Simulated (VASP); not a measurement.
# ScF3 (R-3c) in VASP: single point with HSE06

Aim: the single point of ScF3 with HSE06.

The COD entry that gives the cell may itself be a prediction, so a difference from it is no test against experiment.

Program: VASP 6.6.1. These are calculated values, not measurements. Logs are shortened: lines on timing, memory, paths and dates and some standing lists are left out, and cuts for length are marked.

### 1 The cell of the first run

It takes space group R-3c (No. 167, trigonal). Conventional cell: a = 5.180 Å, b = 5.180 Å, c = 13.935 Å, α = 90.00°, β = 90.00°, γ = 120.00°. Sc (site symmetry -3) has 6 F at 1.97 Å within 2.6 Å. Within 2.6 Å of F (site symmetry 2) lie 2 Sc at 1.97 Å.

### 2 Single point, HSE06

The input, POSCAR:

```
ScF3
1.0
    2.5899230900      1.4952933600      4.6451440200
   -2.5899230900      1.4952933600      4.6451440200
    0.0000000000     -2.9905867200      4.6451440200
Sc F
2 6
Direct
    0.0000000000      0.0000000000      0.0000000000
    0.5000000000      0.5000000000      0.5000000000
    0.8523000000      0.2500000000      0.6477000000
    0.6477000000      0.8523000000      0.2500000000
    0.2500000000      0.6477000000      0.8523000000
    0.1477000000      0.7500000000      0.3523000000
    0.3523000000      0.1477000000      0.7500000000
    0.7500000000      0.3523000000      0.1477000000
```

The input, INCAR.step1:

```
PREC = Accurate ; ENCUT = 520
EDIFF = 1E-5 ; ISMEAR = -1
SIGMA = 0.0374 ; LREAL = F
LASPH = T ; NELM = 100
ALGO = Normal ; ISIF = 2
LWAVE = T ; LCHARG = F
NBANDS = 42 ; GGA = PE
LUSENCCL = F
```

The input, INCAR.step2:

```
PREC = Accurate ; ENCUT = 520
EDIFF = 1E-6 ; ISMEAR = -1
SIGMA = 0.0374 ; LREAL = F
LASPH = T ; NELM = 100
ALGO = Normal ; ISIF = 2
LWAVE = F ; LCHARG = F
GGA = PE ; LHFCALC = T
HFSCREEN = 0.2079 ; PRECFOCK = Fast
NBANDS = 42 ; ISTART = 1
LUSENCCL = F
```

The input, KPOINTS:

```
regular mesh
0
Gamma
  3 3 3
```

Potentials or basis: VASP PAW PBE potentials, release 64 (Sc_sv, F).

Command:

```sh
cat potpaw_PBE.64/Sc_sv/POTCAR potpaw_PBE.64/F/POTCAR > POTCAR
cp INCAR.step1 INCAR
mpirun -np 1 vasp_std > vasp.out
cp INCAR.step2 INCAR
mpirun -np 1 vasp_std > vasp.out
```

OUTCAR:

```text
PREC = Accurate
   ENCUT = 520
   EDIFF = 1E-6
   ISMEAR = -1
   LREAL = F
   LASPH = T
   NELM = 100
   ISIF = 2
   GGA = PE
   LHFCALC = T
   HFSCREEN = 0.2079
   PRECFOCK = Fast
   ISTART = 1

 ion  position               nearest neighbor table
   1  0.000  0.000  0.000-   5 1.97   8 1.97   6 1.97   3 1.97   7 1.97   4 1.97
   2  0.500  0.500  0.500-   3 1.97   6 1.97   5 1.97   8 1.97   7 1.97   4 1.97
   3  0.852  0.250  0.648-   2 1.97   1 1.97
   4  0.648  0.852  0.250-   1 1.97   2 1.97
   5  0.250  0.648  0.852-   1 1.97   2 1.97
   6  0.148  0.750  0.352-   2 1.97   1 1.97
   7  0.352  0.148  0.750-   1 1.97   2 1.97
   8  0.750  0.352  0.148-   1 1.97   2 1.97

  LATTYP: Found a trigonal (rhomboedric) cell.
 ALAT       =     5.5245784284
 COS(alpha) =     0.5604526614

  Lattice vectors:

 A1 = (   2.5899230900,   1.4952933600,   4.6451440200)
 A2 = (  -2.5899230900,   1.4952933600,   4.6451440200)
 A3 = (   0.0000000000,  -2.9905867200,   4.6451440200)

Analysis of symmetry for initial positions (statically):
=====================================================================
 Subroutine PRICEL returns:
 Original cell was already a primitive cell.

 Routine SETGRP: Setting up the symmetry group for a
 trigonal (rhombohedral) supercell.

 Subroutine GETGRP returns: Found 12 space group operations
 (whereof  6 operations were pure point group operations)
 out of a pool of 12 trial point group operations.

The static configuration has the point symmetry S_6 .
 The point group associated with its full space group is D_3d.

Analysis of symmetry for dynamics (positions and initial velocities):
=====================================================================
 Subroutine PRICEL returns:
 Original cell was already a primitive cell.

 Routine SETGRP: Setting up the symmetry group for a
 trigonal (rhombohedral) supercell.

 Subroutine GETGRP returns: Found 12 space group operations
 (whereof  6 operations were pure point group operations)
 out of a pool of 12 trial point group operations.

The dynamic configuration has the point symmetry S_6 .
 The point group associated with its full space group is D_3d.

 Subroutine INISYM returns: Found 12 space group operations
 (whereof  6 operations are pure point group operations),
 and found     1 'primitive' translations

----------------------------------------------------------------------------------------

                                     Primitive cell

  volume of cell :     107.9354

  direct lattice vectors                    reciprocal lattice vectors
     2.589923090  1.495293360  4.645144020     0.193055926  0.111460849  0.071759526
    -2.589923090  1.495293360  4.645144020    -0.193055926  0.111460849  0.071759526
     0.000000000 -2.990586720  4.645144020     0.000000000 -0.222921697  0.071759526

  length of vectors
     5.524578428  5.524578428  5.524578889     0.234186978  0.234186978  0.234186918

  position of ions in fractional coordinates (direct lattice)
     0.000000000  0.000000000  0.000000000
     0.500000000  0.500000000  0.500000000
     0.852300000  0.250000000  0.647700000
     0.647700000  0.852300000  0.250000000
     0.250000000  0.647700000  0.852300000
     0.147700000  0.750000000  0.352300000
     0.352300000  0.147700000  0.750000000
     0.750000000  0.352300000  0.147700000

  ion indices of the primitive-cell ions
   primitive index   ion index
                 1           1
                 2           2
                 3           3
                 4           4
                 5           5
                 6           6
                 7           7
                 8           8

----------------------------------------------------------------------------------------

 KPOINTS: regular mesh

Automatic generation of k-mesh.
 Grid dimensions read from file:
 generate k-points for:    3    3    3

 Generating k-lattice:

  Cartesian coordinates                     Fractional coordinates (reciprocal lattice)
     0.064351975  0.037153616  0.023919842     0.333333333  0.000000000  0.000000000
    -0.064351975  0.037153616  0.023919842     0.000000000  0.333333333  0.000000000
     0.000000000 -0.074307232  0.023919842     0.000000000  0.000000000  0.333333333

  Length of vectors
     0.078062326  0.078062326  0.078062306

  Shift w.r.t. Gamma in fractional coordinates (k-lattice)
     0.000000000  0.000000000  0.000000000

 Subroutine IBZKPT returns following result:
 ===========================================

 Found      6 irreducible k-points:

 Following reciprocal coordinates:
            Coordinates               Weight
  0.000000  0.000000  0.000000      1.000000
  0.333333  0.000000  0.000000      6.000000
  0.333333  0.333333  0.000000      6.000000
 -0.333333  0.333333  0.000000      6.000000
  0.333333  0.333333  0.333333      2.000000
 -0.333333  0.333333  0.333333      6.000000
   k-points           NKPTS =      6   k-points in BZ     NKDIM =     27   number of bands    NBANDS=     42
   number of dos      NEDOS =    301   number of ions     NIONS =      8
   total plane-waves  NPLWV =  74088
   dimension x,y,z NGX =    42 NGY =   42 NGZ =   42
   dimension x,y,z NGXF=    84 NGYF=   84 NGZF=   84
   ions per type =               2   6
   NGX,Y,Z   is equivalent  to a cutoff of  12.64, 12.64, 12.64 a.u.
   NGXF,Y,Z  is equivalent  to a cutoff of  25.28, 25.28, 25.28 a.u.
 SYSTEM =  unknown system
   PREC   = accura    normal or accurate (medium, high low for compatibility)
   ISTART =      1    job   : 0-new  1-cont  2-samecut
   ICHARG =      0    charge: 1-file 2-atom 10-const
   ISPIN  =      1    spin polarized calculation?
   LNONCOLLINEAR =      F non collinear calculations
   LSORBIT =      F    spin-orbit coupling
   LASPH  =      T    aspherical Exc in radial PAW
   ENCUT  =  520.0 eV  38.22 Ry    6.18 a.u.  10.27 10.27 10.27*2*pi/ulx,y,z
   NELM   =    100;   NELMIN=  2; NELMDL=  0     # of ELM steps
   EDIFF  = 0.1E-05   stopping-criterion for ELM
   LREAL  =      F    real-space projection
   EDIFFG = 0.1E-04   stopping-criterion for IOM
   NSW    =      0    number of steps for IOM
   IBRION =     -1    ionic relax: 0-MD 1-quasi-New 2-CG
   NFREE  =      0    steps in history (QN), initial steepest desc. (CG)
   ISIF   =      2    stress and relaxation
   ISYM   =      3    0-nonsym 1-usesym 2-fastsym
   POTIM  = 0.5000    time-step for ionic-motion
   TEBEG  =    0.0;   TEEND  =   0.0 temperature during run
   PSTRESS=    0.0 pullay stress
   NELECT =      64.0000    total number of electrons
   NUPDOWN=      -1.0000    fix difference up-down
   EMIN   =  10.00;   EMAX   =-10.00  energy-range for DOS
   EFERMI =   0.00;   METHOD = LEGACY
   ISMEAR =    -1;   SIGMA  =   0.04  broadening in eV -4-tet -1-fermi 0-gaus
   EFERMI_NEDOS =   21; number of points for ismear=-14 and -15
   IALGO  =     38    algorithm
   IMIX   =      1    mixing-type and parameters
     AMIX     =   0.40;   BMIX     =  1.00
     AMIX_MAG =   1.60;   BMIX_MAG =  1.00
  volume/ion in A,a.u.               =      13.49        91.05
  Fermi-wavevector in a.u.,A,eV,Ry     =   1.375351  2.599037 25.736654  1.891591
  Thomas-Fermi vector in A             =   2.500695
   LORBIT       =      0    0 simple, 1 ext, 2 COOP (PROOUT), +10 PAW based schemes
   GGA     = PE    functional components
   LHFCALC =     T    Hartree Fock is set to
   PRECFOCK=fast      Normal, Fast or Accurate (Low or Medium for compatibility)
   ENCUT4O =  -1.0   cutoff for four orbital integrals eV
   NKREDX  =     1    reduce k-point grid by
   NKREDY  =     1    reduce k-point grid by
   NKREDZ  =     1    reduce k-point grid by
   AEXX    =    0.2500 exact exchange contribution
   HFSCREEN=    0.2079 screening length (either q_TF or 0.3 A-1)
   HFSCREENC=   0.2079 screening length for correlation (either q_TF or 0.3 A-1)
   ENCUTFOCK=  -1.0 apply spherical cutoff to Coloumb kernel
   IVDW    =     0    specifies the selected vdW correction
   LEPSILON=     F    determine dielectric tensor
   LRPA    =     F    only Hartree local field effects (RPA)
 non-spin polarized calculation
  energy-cutoff  :      520.00
  volume of cell :      107.94
 maximum number of plane-waves:      2945
 NGX is ok and might be reduce to    42
  NGX = 24; NGY = 24; NGZ = 24

 number of electron      63.9999998 magnetization

 Free energy of the ion-electron system (eV)
  ---------------------------------------------------
  ext. energy  EPLUGINS =         0.00000000
  ---------------------------------------------------
  free energy    TOTEN  =       -67.50506984 eV

  energy without entropy =      -67.50506984  energy(sigma->0) =      -67.50506984

 E-fermi :  -3.3120     XC(G=0):  -7.5584

 val. band max:       -4.3459644811   @ k =   0.3333   0.3333   0.0000
 cond. band min:       5.2937090727   @ k =   0.0000   0.0000   0.0000
 fundamental gap:      9.6396735539
 Fermi energy:        -3.3120467093

 k-point     1 :       0.0000    0.0000    0.0000
  band No.  band energies     occupation
      1     -52.4595      2.00000
      2     -52.4302      2.00000
      3     -30.4129      2.00000
      4     -30.3432      2.00000
      5     -30.3432      2.00000
      6     -29.6255      2.00000
[... 34 lines left out ...]
     41       7.6842      0.00000
     42      10.0600      0.00000

 k-point     2 :       0.3333    0.0000    0.0000
  band No.  band energies     occupation
      1     -52.4521      2.00000
      2     -52.4375      2.00000
      3     -30.2449      2.00000
      4     -30.2010      2.00000
      5     -30.1937      2.00000
      6     -29.8556      2.00000
[... 34 lines left out ...]
     41       8.0318      0.00000
     42       9.3201      0.00000

 k-point     3 :       0.3333    0.3333    0.0000
  band No.  band energies     occupation
      1     -52.4521      2.00000
      2     -52.4374      2.00000
      3     -30.4005      2.00000
      4     -30.3568      2.00000
      5     -30.2354      2.00000
      6     -29.8300      2.00000
[... 34 lines left out ...]
     41       8.5314      0.00000
     42       8.7668      0.00000

 k-point     4 :      -0.3333    0.3333    0.0000
  band No.  band energies     occupation
      1     -52.4448      2.00000
      2     -52.4448      2.00000
      3     -30.3909      2.00000
      4     -30.2369      2.00000
      5     -30.2120      2.00000
      6     -29.8401      2.00000
[... 34 lines left out ...]
     41       8.9685      0.00000
     42       9.2908      0.00000

 k-point     5 :       0.3333    0.3333    0.3333
  band No.  band energies     occupation
      1     -52.4522      2.00000
      2     -52.4375      2.00000
      3     -30.2532      2.00000
      4     -30.1919      2.00000
      5     -30.1919      2.00000
      6     -29.8644      2.00000
[... 34 lines left out ...]
     41       8.0109      0.00000
     42       9.3029      0.00000

 k-point     6 :      -0.3333    0.3333    0.3333
  band No.  band energies     occupation
      1     -52.4448      2.00000
      2     -52.4448      2.00000
      3     -30.3910      2.00000
      4     -30.2425      2.00000
      5     -30.2050      2.00000
      6     -29.8468      2.00000
[... 34 lines left out ...]
     41       8.9568      0.00000
     42       9.1120      0.00000

------------------------ aborting loop because EDIFF is reached ----------------------------------------

  FORCE on cell =-STRESS in cart. coord.  units (eV):
  Direction    XX          YY          ZZ          XY          YZ          ZX
  --------------------------------------------------------------------------------------
  -------------------------------------------------------------------------------------
  Total        8.1099009      8.1099071      7.9079051      0.0000000     -0.0000000      0.0000000
  in kB      120.3822415    120.3823327    117.3838434      0.0000000     -0.0000000      0.0000000
  external PRESSURE =     119.3828059 kB  Pullay stress =       0.0000000 kB

 VOLUME and BASIS-vectors are now :
 -----------------------------------------------------------------------------
  energy-cutoff  :      520.00
  volume of cell :      107.94
      direct lattice vectors                 reciprocal lattice vectors
     2.589923090  1.495293360  4.645144020     0.193055926  0.111460849  0.071759526
    -2.589923090  1.495293360  4.645144020    -0.193055926  0.111460849  0.071759526
     0.000000000 -2.990586720  4.645144020     0.000000000 -0.222921697  0.071759526

 POSITION                                       TOTAL-FORCE (eV/Angst)
 -----------------------------------------------------------------------------------
      0.00000      0.00000      0.00000        -0.000000      0.000000      0.000000
      0.00000      0.00000      6.96772        -0.000000      0.000000      0.000000
      1.55991     -0.28874      8.12900         0.223914      0.387831      0.000000
     -0.52990      1.49529      8.12900        -0.447829      0.000000      0.000000
     -1.03001     -1.20655      8.12900         0.223914     -0.387831     -0.000000
     -1.55991      0.28874      5.80643        -0.223914     -0.387831      0.000000
      0.52990     -1.49529      5.80643         0.447829      0.000000      0.000000
      1.03001      1.20655      5.80643        -0.223914      0.387831      0.000000
 -----------------------------------------------------------------------------------
    total drift:                               -0.000009      0.000027      0.000011

  FREE ENERGIE OF THE ION-ELECTRON SYSTEM (eV)
  ---------------------------------------------------
  free  energy   TOTEN  =       -67.5050698407 eV

  energy  without entropy=      -67.5050698407  energy(sigma->0) =      -67.50506984
```

Wall time 14 min (1 × NVIDIA H100 80GB with 1 thread of AMD EPYC 7R13 (Zen 3), shared host); peak memory 1.3 GiB.

Results:

| Quantity | Value |
| --- | --- |
| Free energy | -67.5051 eV |
| Pressure | 11.9 GPa |
| Largest force | 0.448 eV/Å |
| Band gap on the k mesh | 9.64 eV, indirect (the least direct gap lies 2.0 meV higher) |

Forces in eV/Å, atoms in the order of the input:
```
Sc   0.000  0.000  0.000
Sc   0.000  0.000  0.000
F    0.224  0.388  0.000
F   -0.448  0.000  0.000
F    0.224 -0.388  0.000
F   -0.224 -0.388  0.000
F    0.448  0.000  0.000
F   -0.224  0.388  0.000
```

Caveat: the k points lie up to 0.49 Å⁻¹ apart; the PAW data sets were made with another functional, which shifts forces and pressure a little. A k mesh can miss the band edges.
